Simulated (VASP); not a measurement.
A run of VASP 6.6.1 is set up as follows.

The input INCAR:

```
SYSTEM = Zr4C3N2
ALGO = Normal
DIPOL = 0.5 0.5 0.500
EDIFF = 1E-7
ENCUT = 520
GGA = PE
IDIPOL = 3
ISIF = 2
ISMEAR = -1
LASPH = .True.
LCHARG = .False.
LDIPOL = .True.
LREAL = .False.
LWAVE = .False.
NBANDS = 45
NELM = 100
PREC = Accurate
SIGMA = 0.05
```

File KPOINTS:

```
k-points
0
Gamma
  9 9 1
  0 0 0
```

Contents of POSCAR:

```
Zr4C3N2
1.0
    3.2899655959      0.0000000000      0.0000000000
   -1.6449827980      2.8491937837      0.0000000000
    0.0000000000      0.0000000000     25.7452365812
C Zr N
3 4 2
Direct
    0.6666666667      0.3333333333      0.2913160256
    0.3333333333      0.6666666667      0.5000000000
    0.0000000000      0.0000000000      0.7086839744
    0.3333333333      0.6666666667      0.3429030756
    0.6666666667      0.3333333333      0.4484129501
    0.0000000000      0.0000000000      0.5515870499
    0.3333333333      0.6666666667      0.6570969244
    0.0000000000      0.0000000000      0.3956580128
    0.6666666667      0.3333333333      0.6043419872
```

Potentials or basis: VASP PAW PBE potentials, release 64 (C, Zr_sv, N).

Command:

```console
$ cat potpaw_PBE.64/C/POTCAR potpaw_PBE.64/Zr_sv/POTCAR potpaw_PBE.64/N/POTCAR > POTCAR
$ mpirun -np 1 vasp_std > vasp.out
```

Task: What does it give for the band gap on the k mesh?

Result: None (metal or under the smearing width).

Task: Predict the largest force.

Result: 1.882 eV/Å.

Forces on the atoms (eV/Å):
```
C    0.000  0.000  1.659
C    0.000  0.000  0.000
C    0.000  0.000 -1.659
Zr   0.000  0.000 -1.882
Zr   0.000  0.000 -0.469
Zr   0.000  0.000  0.469
Zr   0.000  0.000  1.882
N    0.000  0.000  0.412
N    0.000  0.000 -0.412
```

The PBE single point behind this (9 atoms in its input) took 3.1 min of wall time on one MPI rank of Intel Xeon Platinum 8488C (Sapphire Rapids). The host was shared, so the time is rough.
